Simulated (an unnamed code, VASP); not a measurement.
**Li2O: VASP beside the unnamed code**

One calculation is typed for both programs; each brings its own data sets and cutoff. How far apart do they land?

Program: the unnamed code. Level of theory: plane waves, with VASP 6.6.1 beside it; single point at LDA. Results are calculated unless marked as measured.

## 1. The structure

It takes space group P1 (No. 1, triclinic). Conventional cell: a = 3.260 Å, b = 3.260 Å, c = 3.260 Å, α = 60.00°, β = 60.00°, γ = 60.00°. Nearest to Li lie 4 O at 1.91 to 2.05 Å. Nearest to Li lie 4 O at 1.97 to 2.06 Å. O has 8 Li at 1.91 to 2.06 Å nearest. Farther neighbours and most contacts between anions are not listed.

## 2. VASP: single point, LDA

A single point gives forces, pressure and levels at one fixed geometry, so differences don't come from the geometry; what else differs is listed under the comparison.

Lines of VASP's logs that name or quote its potential files are left out.

INCAR reads:

```
SYSTEM = Li2O
PREC = Accurate
ENCUT = 650
EDIFF = 1E-06
NELM = 100
ISMEAR = 1
SIGMA = 0.01
LREAL = .FALSE.
ALGO = Normal
GGA = CA
NBANDS = 12
LORBIT = 11
LWAVE = .FALSE.
LCHARG = .FALSE.
KPAR = 4
ISIF = 2
```

POSCAR reads:

```
Li2O
1.0
    0.0000000000      2.3050000000      2.3050000000
    2.3050000000      0.0000000000      2.3050000000
    2.3050000000      2.3050000000      0.0000000000
Li O
2 1
Direct
    0.2326910000      0.2622230000      0.2607810000
    0.7326170000      0.7616450000      0.7512000000
   -0.0089490000      0.0162630000     -0.0227680000
```

KPOINTS reads:

```
Automatic mesh
0
Gamma
8 8 8
0 0 0
```

The projector-augmented-wave data sets are Li_sv and O (PBE family, release 64).

Command:

```console
> mpirun -np 4 vasp_std
```

Numbers of over 12 decimals in the logs are rounded to 6 here.

The program printed:

```text
[banner, memory and clock lines left out]
running    4 mpi-ranks, on    1 nodes
 distrk:  each k-point on    1 cores,    4 groups
 distr:  one band on    1 cores,    1 groups

 POSCAR found type information on POSCAR LiO
 POSCAR found :  2 types and       3 ions
|                                                                             |
|               ----> ADVICE to this user running VASP <----                  |
|                                                                             |
|     You enforced a specific xc type in the INCAR file but a different       |
|     [... a line on the potential file left out ...]
|     I HOPE YOU KNOW WHAT YOU ARE DOING!                                     |
|                                                                             |

 LDA part: xc-table for (Slater(with rela. corr.)+CA(PZ))
 , standard interpolation
 POSCAR, INCAR and KPOINTS ok, starting setup
 FFT: planning ... GRIDC
 FFT: planning ... GRID_SOFT
 FFT: planning ... GRID
 WAVECAR not read
 entering main loop
       N       E                     dE             d eps       ncg     rms          rms(c)
DAV:   1     0.477559551770E+02    0.47756E+02   -0.67032E+03  6248   0.125E+03
DAV:   2    -0.119624814032E+02   -0.59718E+02   -0.56859E+02  7388   0.252E+02
DAV:   3    -0.172932571887E+02   -0.53308E+01   -0.52849E+01 11668   0.555E+01
DAV:   4    -0.173593570050E+02   -0.66100E-01   -0.66089E-01  7300   0.711E+00
DAV:   5    -0.173599742351E+02   -0.61723E-03   -0.61608E-03  8960   0.529E-01    0.699E+00
DAV:   6    -0.158135217765E+02    0.15465E+01   -0.78909E+00  6428   0.156E+01    0.289E+00
DAV:   7    -0.157484046916E+02    0.65117E-01   -0.23334E-01  7384   0.351E+00    0.143E+00
DAV:   8    -0.157212070758E+02    0.27198E-01   -0.72951E-02  7256   0.258E+00    0.355E-01
DAV:   9    -0.157201072318E+02    0.10998E-02   -0.74154E-03  8024   0.785E-01    0.114E-01
DAV:  10    -0.157202728533E+02   -0.16562E-03   -0.46928E-04  7508   0.209E-01    0.715E-02
DAV:  11    -0.157202040214E+02    0.68832E-04   -0.12166E-04  6916   0.126E-01    0.623E-03
DAV:  12    -0.157202054873E+02   -0.14659E-05   -0.72649E-06  8956   0.279E-02    0.123E-03
DAV:  13    -0.157202055103E+02   -0.23021E-07   -0.41553E-07  3732   0.654E-03
   1 F= -.15720206E+02 E0= -.15720206E+02  d E =0.293322-140
```

Parts of OUTCAR (step 2):

```text
ion  position               nearest neighbor table
   1  0.233  0.262  0.261-   3 1.91   3 2.01   3 2.02   3 2.05   2 2.28   2 2.28   2 2.30   2 2.31
                             2 2.33   2 2.33
   2  0.733  0.762  0.751-   3 1.97   3 1.97   3 1.98   3 2.06   1 2.28   1 2.28   1 2.30   1 2.31
                             1 2.33   1 2.33
   3  0.991  0.016  0.977-   1 1.91   2 1.97   2 1.97   2 1.98   1 2.01   1 2.02   1 2.05   2 2.06

  LATTYP: Found a face centered cubic cell.
 ALAT       =     4.6100000000

 Subroutine GETGRP returns: Found  1 space group operations
 (whereof  1 operations were pure point group operations)

The static configuration has the point symmetry C_1 .

 Found    260 irreducible k-points:

   k-points           NKPTS =    260   k-points in BZ     NKDIM =    260   number of bands    NBANDS=     12

   dimension x,y,z NGX =    28 NGY =   28 NGZ =   28
   dimension x,y,z NGXF=    56 NGYF=   56 NGZF=   56

   ENCUT  =  650.0 eV  47.77 Ry    6.91 a.u.   6.78  6.78  6.78*2*pi/ulx,y,z

   NELECT =      12.0000    total number of electrons

 k-points in reciprocal lattice and weights: Automatic mesh
   0.00000000  0.00000000  0.00000000       0.002
   0.12500000  0.00000000  0.00000000       0.004
   0.00000000  0.12500000  0.00000000       0.004
   0.00000000  0.00000000  0.12500000       0.004
   0.12500000  0.12500000  0.12500000       0.004
   0.25000000  0.00000000  0.00000000       0.004
   0.00000000  0.25000000  0.00000000       0.004
   0.00000000  0.00000000  0.25000000       0.004
   0.25000000  0.25000000  0.25000000       0.004
[...]
0.25000000 -0.25000000  0.50000000       0.004
   0.50000000  0.25000000 -0.25000000       0.004

 average (electrostatic) potential at core
       1 -59.6840       2 -59.6874       3 -70.9440

 E-fermi :   1.1971

 k-point     1 :       0.0000    0.0000    0.0000
  band No.  band energies     occupation
    ...
      2     -40.3584      2.00000
      3     -14.1093      2.00000
      4       0.9469      2.00000
      5       0.9935      2.00000
      6       1.0188      2.00000
      7       6.2882      0.00000
      8      12.5695      0.00000
      9      12.5938      0.00000
     10      12.6154      0.00000
     11      19.5735      0.00000
    ...

 k-point     2 :       0.1250    0.0000    0.0000
  band No.  band energies     occupation
    ...
      2     -40.3706      2.00000
      3     -14.0802      2.00000
      4       0.4653      2.00000
      5       0.8865      2.00000
      6       0.9433      2.00000
      7       6.6900      0.00000
      8      12.5050      0.00000
      9      12.7975      0.00000
     10      12.9589      0.00000
     11      18.3339      0.00000
    ...

 k-point     3 :       0.0000    0.1250    0.0000
  band No.  band energies     occupation
    ...
      2     -40.3706      2.00000
      3     -14.0802      2.00000
      4       0.4642      2.00000
      5       0.8903      2.00000
      6       0.9411      2.00000
      7       6.6900      0.00000
      8      12.4970      0.00000
      9      12.7996      0.00000
     10      12.9657      0.00000
     11      18.3310      0.00000
    ...

  Total       -0.8930798     -0.8879884     -0.8837609      0.0434296     -0.0217811     -0.0261610
  in kB      -58.4195313    -58.0864810    -57.8099502      2.8408847     -1.4247799     -1.7112812
  external PRESSURE =     -58.1053209 kB  Pullay stress =       0.0000000 kB

  energy-cutoff  :      650.00
  volume of cell :       24.49
      direct lattice vectors                 reciprocal lattice vectors
     0.000000000  2.305000000  2.305000000    -0.216919740  0.216919740  0.216919740
     2.305000000  0.000000000  2.305000000     0.216919740 -0.216919740  0.216919740
     2.305000000  2.305000000  0.000000000     0.216919740  0.216919740 -0.216919740

 POSITION                                       TOTAL-FORCE (eV/Angst)
 -----------------------------------------------------------------------------------
      1.20552      1.13745      1.14078        -0.236380     -0.212625      0.107028
      3.48711      3.42020      3.44427        -0.047220     -0.026140      0.062143
      2.29001      4.53689      2.32186         0.283601      0.238765     -0.169171
 -----------------------------------------------------------------------------------
    total drift:                               -0.000035     -0.000002      0.000042

  FREE ENERGIE OF THE ION-ELECTRON SYSTEM (eV)
  ---------------------------------------------------
  free  energy   TOTEN  =       -15.7202055103 eV

  energy  without entropy=      -15.7202055103  energy(sigma->0) =      -15.72020551

 total charge
# of ion       s       p       d       tot
------------------------------------------
    1        2.038   0.112   0.000   2.150
    2        2.038   0.111   0.000   2.149
    3        1.517   3.478   0.000   4.995
--------------------------------------------------
tot          5.592   3.701   0.000   9.293

[... 3 further parts left out ...]
```

Methfessel-Paxton smearing is not meant for a cell with a gap.

## 3. The unnamed code: single point, LDA

The unnamed code runs on its default PAW (the set named soft_2) files.

The same cell, functional (in two slightly different forms), mesh and smearing now go to the unnamed code, which takes its cutoff from its data sets.

input.yaml reads:

```yaml
crystal:
  lattice:
    - [0.0, 2.305, 2.305]
    - [2.305, 0.0, 2.305]
    - [2.305, 2.305, 0.0]
  atoms:
    - { symbol: Li, position: [0.232691, 0.262223, 0.260781] }
    - { symbol: Li, position: [0.732617, 0.761645, 0.7512] }
    - { symbol: O, position: [-0.008949, 0.016263, -0.022768] }
hamiltonian:
  xc: lda
  pseudopotentials: { kind: paw }
kpoints:
  mp_grid: { grid: [8, 8, 8] }
scf:
  occupations: { method: methfessel_paxton, width: 0.01 }
  n_extra_bands: 4
output:
  forces: true
  stress: true
  eigenvalues: true
  write_density: true
  write_potential: true
  elf: true
  volumetric_format: npy
```

Command:

```console
> dft run input.yaml --threads 2 --pin off --max-ram 4608MiB --backend cpu --events-out ev --progress --plain --runs-dir out
```

The program printed:

```text
scf.n_extra_bands = 4 over 6 filled bands (N_el = 12.0): the run solves 10 bands
Engine: dft, aarch64-unknown-linux-gnu
Pseudopotentials: kind: paw
Pseudopotential: Li, paw, valence charge 3, recommended cutoff 420 eV (normal), Li.paw
Pseudopotential: O, paw, valence charge 6, recommended cutoff 420 eV (normal), O.paw
Functional definition: SPW92
  exchange = slater_x
  correlation = pw_c
Crystal: 3 atoms, lattice volume = 24.493 Å³
Basis set: ecut = 420 eV, 531 PW (Γ)
Bands: 10, of which v1, the nominal top of the filled ones, is band 6 counted from 1 (5 counted from 0)
Symmetry: 1 space group operations
Space group: P1 (ITA 1), of the structure as read, at distance tolerance 2.9e-5 Å
k-points: 260 of 512 (time reversal used)
Non-local potential: Li, projectors of the file, l = 0: 3, l = 1: 2, l = 2: 1
Non-local potential: O, projectors of the file, l = 0: 2, l = 1: 2, l = 2: 1
PAW form: soft (Blöchl's): semilocal exchange-correlation on the pseudo side does not see the compensation charge
PAW frozen core: O, regenerated for the run's functional, and the local potential with it (the file was generated under x = pbe(κ = 0.804, μ = 0.219515), c = pbe(β = 0.066725))
PAW one-centre angular grid: Li, 110 points (default); XC on 64 Gauss nodes
PAW one-centre angular grid: O, 110 points (default); XC on 64 Gauss nodes
Initial density: superposition of atomic densities (neutral atoms: chi_scale 0, normalization atom), corrected by the library's trained network
Initial wavefunctions: pseudopotential atomic-orbital guess
Functional: x = slater, c = lda
SCF iter   1: F=—  HF=-961.891112 eV  |F-HF|=—  |Δ(HF+E_count)|=         —  Δρ=1.60e-2  dr2=5.47e-2  ethr=1.77e-3  ⟨swp⟩=5.0  Hψ=14913  notcnv=0
preconditioner: auto → none  [insulator: Δε(μ)=4.556 eV  Ē_g=15.538 eV  σ=0.010 eV  W_gap=1.00  n_scr=8 (ndim 8)  ℏωp=21.2 eV  f_vac=0.000  D(μ)=0.00/eV (n_scr^D=0)  ε∞_Penn≈2.9]
SCF iter   2: F=—  HF=-961.869947 eV  |F-HF|=—  |Δ(HF+E_count)|=   2.12e-2  S|Δr|=    0.00e0  Δρ=5.26e-3  dr2=6.36e-3  ethr=4.56e-4  ⟨swp⟩=2.0  Hψ=5629  notcnv=0
SCF iter   3: F=—  HF=-961.866791 eV  |F-HF|=—  |Δ(HF+E_count)|=   3.16e-3  S|Δr|=    0.00e0  Δρ=6.21e-4  dr2=5.07e-5  ethr=5.30e-5  ⟨swp⟩=2.3  Hψ=5105  notcnv=0
SCF iter   4: F=—  HF=-961.866771 eV  |F-HF|=—  |Δ(HF+E_count)|=   2.01e-5  S|Δr|=    0.00e0  Δρ=5.02e-5  dr2=6.26e-7  ethr=4.23e-7  ⟨swp⟩=1.7  Hψ=3268  notcnv=0
SCF iter   5: F=-961.866771 eV  HF=-961.866771 eV  |F-HF|=5.62e-9  |Δ(HF+E_count)|=   4.95e-8  S|Δr|=    0.00e0  Δρ=9.72e-6  dr2=1.19e-8  ethr=8.33e-10  ⟨swp⟩=7.4  Hψ=15172  notcnv=0
SCF 1 converged in 5 iterations: F = -961.866771 eV  dr2 = 1.19e-8
  greatest PAW one-centre occupation: 1.000 electrons in one spin orbital (limit 2), on the Li atom at site 0 (counted from 0), in its partial waves of l = 0
SCF converged after 5 iterations
Stability not checked: this state was not tested for a lower state beside it, because cold or Methfessel-Paxton smearing, or corrected tetrahedra, fill the levels in a way that the test cannot read (fill_not_monotonic; see scf.lower_state_search)
Free energy (F): -961.866771 eV
Harris-Foulkes:  -961.866771 eV  (|F-HF|=5.62e-9)
Internal energy: -961.866771 eV  (E = F + TS)
E sigma→0 (E₀):  -961.866771 eV
Fermi energy:    5.014586 eV
Step filling:    the computed levels leave a gap of 4.7941 eV = 479.4 smearing widths at the electron count; against every level under it full and every level over it empty, smearing changes F+E_penalty+E_count by +0.00e0 meV and its σ→0 estimate by +0.00e0 meV
--- Per-component energies (eV) ---
  E_band       = -172.731254
  E_kinetic    = 221.219296
  E_local      = -565.698429  (includes V_loc(G=0)·N_el)
  E_nonlocal   = -15.726648
  E_hartree    = 185.407931
  E_xc         = -95.707017
  E_vxc        = -123.510454  (∫ρ·V_xc dr)
  E_paw        = -184.291420  (= ΣΔE_a)
  E_vpaw       = -59.831354  (= ΣTr[D̂ρ^β])
  E_aug_tail   = 0.002628  (compensation charges beyond the density's cutoff)
  E_ewald      = -507.170033
  E_core_change = 0.096921  (= ΣΔE_core)
  E_smearing   = -0.000000  (= −TS)
  E_closure    = 0.000000  (closes the sum)
  Σ components = -961.866771   (vs F -961.866771, Δ=0.00e0)
--- Forces (eV/Å), atoms counted from 1 ---
  atom   1  Li    -0.22930262    -0.20655407     0.10276937
  atom   2  Li    -0.04349420    -0.02327822     0.05993192
  atom   3  O      0.27280218     0.22983661    -0.16270446
  max |Σ_I F_I| component: 5.37e-6 eV/Å
--- Stress (GPa, compression-positive) ---
       -5.866716       0.275981      -0.144485
        0.275981      -5.836272      -0.114945
       -0.144486      -0.114945      -5.812280
  P = ⅓ Tr σ = -5.8384 GPa (-58.384 kbar)
--- Band table (eV; the first three rows and the last of 260) ---
  k-point 0: bands = ["-39.2444", "-38.8671", "-12.5221", "2.5456", "2.5921", "2.6175", "7.8727", "14.2364", "14.2606", "14.2823"]
  k-point 1: bands = ["-39.2277", "-38.8792", "-12.4955", "2.0464", "2.5164", "2.5416", "8.2661", "14.3041", "14.4757", "14.4953"]
  k-point 2: bands = ["-39.1812", "-38.9147", "-12.4273", "1.0151", "2.3423", "2.3712", "9.2255", "14.1352", "14.7533", "14.8006"]
  k-point 259: bands = ["-39.0519", "-39.0290", "-12.2973", "-0.2385", "2.0976", "2.1385", "11.6697", "12.3789", "14.3220", "14.4281"]
```

Run time: 7.2 s. Hardware: 2 threads of Arm Neoverse N1, shared host; peak memory 0.34 GiB; 14 s of CPU time.

The run ends at a pressure of -5.84 GPa, with forces up to 0.39 eV/Å.

## 4. Differences

Known differences besides the PAW data sets themselves: the two LDA forms differ slightly; the cutoff is 420 eV in the unnamed code and 650 eV in VASP; the unnamed code makes its cores anew for this functional, VASP keeps those of its PBE data sets. Total energies have different zeros and are not compared.

Compared:

| quantity | unnamed code | VASP | difference |
| --- | --- | --- | --- |
| pressure (GPa) | -5.84 | -5.81 | -0.03 |
| gap on the k mesh (eV) | 4.794 | 4.778 | +0.016 |

Forces (eV/Å; atoms numbered as in POSCAR):

| atom | unnamed code x, y, z | VASP x, y, z |
| --- | --- | --- |
| Li1 | -0.229, -0.207, 0.103 | -0.236, -0.213, 0.107 |
| Li2 | -0.043, -0.023, 0.060 | -0.047, -0.026, 0.062 |
| O3 | 0.273, 0.230, -0.163 | 0.284, 0.239, -0.169 |

The forces differ by 6.4 meV/Å r.m.s., which is 3.6 % of the r.m.s. force of 0.18 eV/Å (both taken over all components). The unnamed code's pressure holds a Pulay correction of 0.69 GPa; VASP's holds none.

## 5. What came out

```yaml
r_m_s_force_difference_single_point_lda: 6.4 meV/Å
```

**Reading.** The r.m.s. force difference is 6.4 meV/Å (single point, LDA), within the 12 meV/Å picked in this series as the mark of a large difference. Differences of this kind measure data sets and numerical settings, not the functional's error against experiment.

[Lines on the potential files, build, host, timing and source positions are cut from VASP's logs without a mark.]

[Logs are printed without paths, hosts, clocks, repeated set-up lines and the standing remarks that a program may print on its own settings, such as how far it seeks lower states.]

[Hosts, paths, dates, database ids (printed as entryN), source tags and the programs' standing remarks are cut or masked in the printed files.]
